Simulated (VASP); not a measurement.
# YSn3 (Pm-3m) in VASP: notebook, part 2 of 2

VASP 6.6.1. The steps go on from the part before.

### 3 Relaxation of cell and atoms, PBEsol

This run uses another cell than the first one, of 25.40 Å³/atom.

Input file INCAR:

```
SYSTEM = YSn3
  ALGO = Normal
  EDIFF = 1E-6
  EDIFFG = -0.03
  ENCUT = 600
  GGA = PS
  IBRION = 2
  ISIF = 3
  ISMEAR = 0
  LASPH = .TRUE.
  LCHARG = .FALSE.
  LREAL = .FALSE.
  LWAVE = .FALSE.
  NELM = 60
  NSW = 80
  PREC = Accurate
  SIGMA = 0.05
```

Input file KPOINTS:

```
k-points
0
G
  6 6 6
  0 0 0
```

Input file POSCAR:

```
YSn3
1.0
    4.6660000000      0.0000000000      0.0000000000
    0.0000000000      4.6660000000      0.0000000000
    0.0000000000      0.0000000000      4.6660000000
Y Sn
1 3
Direct
    0.0000000000      0.0000000000      0.0000000000
    0.0000000000      0.5000000000      0.5000000000
    0.5000000000      0.0000000000      0.5000000000
    0.5000000000      0.5000000000      0.0000000000
```

Potentials or basis: VASP PAW PBE potentials, release 64 (Y_sv, Sn_d).

Started as:

```
$ cat potpaw_PBE.64/Y_sv/POTCAR potpaw_PBE.64/Sn_d/POTCAR > POTCAR
$ mpirun -np 1 vasp_std > vasp.out
```

OUTCAR:

```text
SYSTEM = YSn3
   EDIFF = 1E-6
   EDIFFG = -0.03
   ENCUT = 600
   GGA = PS
   IBRION = 2
   ISIF = 3
   ISMEAR = 0
   LASPH = .TRUE.
   LREAL = .FALSE.
   NELM = 60
   NSW = 80
   PREC = Accurate

 ion  position               nearest neighbor table
   1  0.000  0.000  0.000-   2 3.30   3 3.30   4 3.30   2 3.30   3 3.30   2 3.30   4 3.30   2 3.30
                             3 3.30   4 3.30   3 3.30   4 3.30
   2  0.000  0.500  0.500-   1 3.30   3 3.30   4 3.30   1 3.30   4 3.30   1 3.30   3 3.30   1 3.30
                             3 3.30   4 3.30   4 3.30   3 3.30
   3  0.500  0.000  0.500-   1 3.30   2 3.30   4 3.30   1 3.30   4 3.30   2 3.30   4 3.30   4 3.30
                             1 3.30   2 3.30   1 3.30   2 3.30
   4  0.500  0.500  0.000-   1 3.30   2 3.30   3 3.30   2 3.30   3 3.30   1 3.30   3 3.30   3 3.30
                             1 3.30   2 3.30   2 3.30   1 3.30

  LATTYP: Found a simple cubic cell.
 ALAT       =     4.6660000000

  Lattice vectors:

 A1 = (   4.6660000000,   0.0000000000,   0.0000000000)
 A2 = (   0.0000000000,   4.6660000000,   0.0000000000)
 A3 = (   0.0000000000,   0.0000000000,   4.6660000000)

Analysis of symmetry for initial positions (statically):
=====================================================================
 Subroutine PRICEL returns:
 Original cell was already a primitive cell.

 Routine SETGRP: Setting up the symmetry group for a
 simple cubic supercell.

 Subroutine GETGRP returns: Found 48 space group operations
 (whereof 48 operations were pure point group operations)
 out of a pool of 48 trial point group operations.

The static configuration has the point symmetry O_h .

Analysis of symmetry for dynamics (positions and initial velocities):
=====================================================================
 Subroutine PRICEL returns:
 Original cell was already a primitive cell.

 Routine SETGRP: Setting up the symmetry group for a
 simple cubic supercell.

 Subroutine GETGRP returns: Found 48 space group operations
 (whereof 48 operations were pure point group operations)
 out of a pool of 48 trial point group operations.

The dynamic configuration has the point symmetry O_h .

 Subroutine INISYM returns: Found 48 space group operations
 (whereof 48 operations are pure point group operations),
 and found     1 'primitive' translations

----------------------------------------------------------------------------------------

                                     Primitive cell

  volume of cell :     101.5861

  direct lattice vectors                    reciprocal lattice vectors
     4.666000000  0.000000000  0.000000000     0.214316331  0.000000000  0.000000000
     0.000000000  4.666000000  0.000000000     0.000000000  0.214316331  0.000000000
     0.000000000  0.000000000  4.666000000     0.000000000  0.000000000  0.214316331

  length of vectors
     4.666000000  4.666000000  4.666000000     0.214316331  0.214316331  0.214316331

  position of ions in fractional coordinates (direct lattice)
     0.000000000  0.000000000  0.000000000
     0.000000000  0.500000000  0.500000000
     0.500000000  0.000000000  0.500000000
     0.500000000  0.500000000  0.000000000

  ion indices of the primitive-cell ions
   primitive index   ion index
                 1           1
                 2           2
                 3           3
                 4           4

----------------------------------------------------------------------------------------

 KPOINTS: k-points

Automatic generation of k-mesh.
 Grid dimensions read from file:
 generate k-points for:    6    6    6

 Generating k-lattice:

  Cartesian coordinates                     Fractional coordinates (reciprocal lattice)
     0.035719388  0.000000000  0.000000000     0.166666667  0.000000000  0.000000000
     0.000000000  0.035719388  0.000000000     0.000000000  0.166666667  0.000000000
     0.000000000  0.000000000  0.035719388     0.000000000  0.000000000  0.166666667

  Length of vectors
     0.035719388  0.035719388  0.035719388

  Shift w.r.t. Gamma in fractional coordinates (k-lattice)
     0.000000000  0.000000000  0.000000000

 Subroutine IBZKPT returns following result:
 ===========================================

 Found     20 irreducible k-points:

 Following reciprocal coordinates:
            Coordinates               Weight
  0.000000  0.000000  0.000000      1.000000
  0.166667  0.000000  0.000000      6.000000
  0.333333  0.000000  0.000000      6.000000
  0.500000  0.000000  0.000000      3.000000
  0.166667  0.166667  0.000000     12.000000
  0.333333  0.166667  0.000000     24.000000
[... 12 lines left out ...]
  0.500000  0.500000  0.333333      6.000000
  0.500000  0.500000  0.500000      1.000000
   k-points           NKPTS =     20   k-points in BZ     NKDIM =     20   number of bands    NBANDS=     31
   number of dos      NEDOS =    301   number of ions     NIONS =      4
   total plane-waves  NPLWV =  64000
   dimension x,y,z NGX =    40 NGY =   40 NGZ =   40
   dimension x,y,z NGXF=    80 NGYF=   80 NGZF=   80
   ions per type =               1   3
   NGX,Y,Z   is equivalent  to a cutoff of  14.25, 14.25, 14.25 a.u.
   NGXF,Y,Z  is equivalent  to a cutoff of  28.50, 28.50, 28.50 a.u.
 SYSTEM =  YSn3
   PREC   = accura    normal or accurate (medium, high low for compatibility)
   ISTART =      0    job   : 0-new  1-cont  2-samecut
   ICHARG =      2    charge: 1-file 2-atom 10-const
   ISPIN  =      1    spin polarized calculation?
   LNONCOLLINEAR =      F non collinear calculations
   LSORBIT =      F    spin-orbit coupling
   LASPH  =      T    aspherical Exc in radial PAW
   ENCUT  =  600.0 eV  44.10 Ry    6.64 a.u.   9.32  9.32  9.32*2*pi/ulx,y,z
   NELM   =     60;   NELMIN=  2; NELMDL= -5     # of ELM steps
   EDIFF  = 0.1E-05   stopping-criterion for ELM
   LREAL  =      F    real-space projection
   EDIFFG = -.3E-01   stopping-criterion for IOM
   NSW    =     80    number of steps for IOM
   IBRION =      2    ionic relax: 0-MD 1-quasi-New 2-CG
   NFREE  =      1    steps in history (QN), initial steepest desc. (CG)
   ISIF   =      3    stress and relaxation
   ISYM   =      2    0-nonsym 1-usesym 2-fastsym
   POTIM  = 0.5000    time-step for ionic-motion
   TEBEG  =    0.0;   TEEND  =   0.0 temperature during run
   PSTRESS=    0.0 pullay stress
   NELECT =      53.0000    total number of electrons
   NUPDOWN=      -1.0000    fix difference up-down
   EMIN   =  10.00;   EMAX   =-10.00  energy-range for DOS
   EFERMI =   0.00;   METHOD = LEGACY
   ISMEAR =     0;   SIGMA  =   0.05  broadening in eV -4-tet -1-fermi 0-gaus
   EFERMI_NEDOS =   21; number of points for ismear=-14 and -15
   IALGO  =     38    algorithm
   IMIX   =      4    mixing-type and parameters
     AMIX     =   0.40;   BMIX     =  1.00
     AMIX_MAG =   1.60;   BMIX_MAG =  1.00
  volume/ion in A,a.u.               =      25.40       171.38
  Fermi-wavevector in a.u.,A,eV,Ry     =   1.317919  2.490506 23.632102  1.736910
  Thomas-Fermi vector in A             =   2.447926
   LORBIT       =      0    0 simple, 1 ext, 2 COOP (PROOUT), +10 PAW based schemes
   GGA     = PS    functional components
   LHFCALC =     F    Hartree Fock is set to
   AEXX    =    0.0000 exact exchange contribution
   IVDW    =     0    specifies the selected vdW correction
   LEPSILON=     F    determine dielectric tensor
   LRPA    =     F    only Hartree local field effects (RPA)
 conjugate gradient relaxation of ions
 non-spin polarized calculation
 Gauss-broadening in eV      SIGMA  =   0.05
  energy-cutoff  :      600.00
  volume of cell :      101.59
 maximum number of plane-waves:      3448
 NGX is ok and might be reduce to    40
   NGX = 19   NGY = 19   NGZ = 19

--------------------------------------- Ionic step        1  -------------------------------------------

 number of electron      52.9999984 magnetization

 Free energy of the ion-electron system (eV)
  ---------------------------------------------------
  ext. energy  EPLUGINS =         0.00000000
  ---------------------------------------------------
  free energy    TOTEN  =       -21.59121361 eV

  energy without entropy =      -21.58785035  energy(sigma->0) =      -21.58953198

------------------------ aborting loop because EDIFF is reached ----------------------------------------

  FORCE on cell =-STRESS in cart. coord.  units (eV):
  Direction    XX          YY          ZZ          XY          YZ          ZX
  --------------------------------------------------------------------------------------
  -------------------------------------------------------------------------------------
  Total       -0.4724293     -0.4724293     -0.4724293     -0.0000000     -0.0000000      0.0000000
  in kB       -7.4509770     -7.4509770     -7.4509770     -0.0000000     -0.0000000      0.0000000
  external PRESSURE =      -7.4509770 kB  Pullay stress =       0.0000000 kB
[... 61 lines left out ...]
  energy  without entropy=      -21.5903730150  energy(sigma->0) =      -21.59186277

--------------------------------------- Ionic step        3  -------------------------------------------

 number of electron      52.9999978 magnetization

 Free energy of the ion-electron system (eV)
  ---------------------------------------------------
  ext. energy  EPLUGINS =         0.00000000
  ---------------------------------------------------
  free energy    TOTEN  =       -21.59397896 eV

  energy without entropy =      -21.59092894  energy(sigma->0) =      -21.59245395

 E-fermi :   8.0372     XC(G=0): -10.8183

 val. band max:        8.0189848734   @ k =   0.3333   0.3333   0.1667
 cond. band min:       8.0935396990   @ k =   0.5000   0.0000   0.0000
 fundamental gap:      0.0745548256
 Fermi energy:         8.0372097946

 k-point     1 :       0.0000    0.0000    0.0000
  band No.  band energies     occupation
      1     -35.0525      2.00000
      2     -15.0928      2.00000
      3     -15.0928      2.00000
      4     -15.0928      2.00000
      5     -13.4717      2.00000
      6     -13.4715      2.00000
[... 700 lines left out ...]
  FREE ENERGIE OF THE ION-ELECTRON SYSTEM (eV)
  ---------------------------------------------------
  free  energy   TOTEN  =       -21.5939789573 eV

  energy  without entropy=      -21.5909289402  energy(sigma->0) =      -21.59245395

 reached required accuracy - stopping structural energy minimisation
```

OSZICAR:

```text
N       E                     dE             d eps       ncg     rms          rms(c)
DAV:   1     0.538290712383E+03    0.53829E+03   -0.29147E+04  1240   0.275E+03
DAV:   2     0.455114827554E+02   -0.49278E+03   -0.48663E+03  1240   0.641E+02
DAV:   3    -0.189491074840E+02   -0.64461E+02   -0.64026E+02  1476   0.202E+02
DAV:   4    -0.221192290551E+02   -0.31701E+01   -0.31595E+01  1868   0.430E+01
[... 28 lines left out ...]
DAV:   5    -0.215939888525E+02    0.11924E-04   -0.10713E-04  1872   0.444E-02    0.484E-02
DAV:   6    -0.215939845467E+02    0.43057E-05   -0.19554E-05  1672   0.336E-02    0.202E-02
DAV:   7    -0.215939812169E+02    0.33299E-05   -0.53695E-06  1440   0.163E-02    0.126E-02
DAV:   8    -0.215939790846E+02    0.21323E-05   -0.34771E-06  1247   0.122E-02    0.164E-03
DAV:   9    -0.215939789573E+02    0.12730E-06   -0.33155E-07   711   0.475E-03
   3 F= -.21593979E+02 E0= -.21592454E+02  d E =-.276535E-02
```

It took 2.1 min on 1 thread of Intel Xeon Platinum 8559C (Emerald Rapids), shared host; peak memory 0.3 GiB.

Results:

```
Free energy                           : -21.5940 eV
Relaxed volume                        : 25.10 Å³/atom
Relaxed cell                          : a = 4.648 Å, b = 4.648 Å, c = 4.648 Å, α = 90.00°, β = 90.00°, γ = 90.00°
Space group after relaxing (to 0.1 Å) : Pm-3m (No. 221)
Energy gained by relaxing             : 0.7 meV/atom
Ionic steps                           : 3
Pressure after relaxing               : 0.0 GPa
Band gap on the k mesh                : zero (an odd number of electrons rules out a gap without spin polarisation)
```

The path:
| step | energy change (eV) | largest force (eV/Å) | pressure (GPa) | volume (Å³) |
| --- | --- | --- | --- | --- |
| 1 | 0.0000 | 0.0000 | -0.75 | 101.59 |
| 2 | -0.0021 | 0.0000 | 0.38 | 99.86 |
| 3 | -0.0028 | 0.0000 | 0.00 | 100.41 |

Final structure:
```xyz
4
Lattice="4.6479 0.0000 0.0000 0.0000 4.6479 0.0000 0.0000 0.0000 4.6479" Properties=species:S:1:pos:R:3 pbc="T T T"
Y     0.0000    0.0000    0.0000
Sn    0.0000    2.3240    2.3240
Sn    2.3240    0.0000    2.3240
Sn    2.3240    2.3240    0.0000
```

Levels at points of the mesh, in eV from the Fermi level:
| k point | band 23 | band 24 | band 25 | band 26 | band 27 | band 28 | band 29 | band 30 |
| --- | --- | --- | --- | --- | --- | --- | --- | --- |
| (0.00, 0.00, 0.00) | -3.13 | -3.13 | -3.13 | 1.30 | 1.30 | 1.30 | 1.33 | 1.93 |
| (0.50, 0.00, 0.00) | -2.81 | -2.81 | -2.07 | -0.32 | -0.32 | 0.06 | 0.65 | 1.44 |
| (0.50, 0.50, 0.00) | -4.88 | -1.58 | -1.58 | -0.79 | -0.10 | 0.62 | 0.62 | 1.66 |
| (0.50, 0.50, 0.50) | -5.17 | -3.73 | -3.73 | -3.73 | 0.74 | 2.43 | 2.43 | 3.29 |

Caveat: the PAW data sets were made with another functional, which shifts forces and pressure a little; spin-orbit coupling is left out, which moves the levels of the heavy elements.

The gap in the log of VASP goes by the Fermi energy; the results here count the filled bands.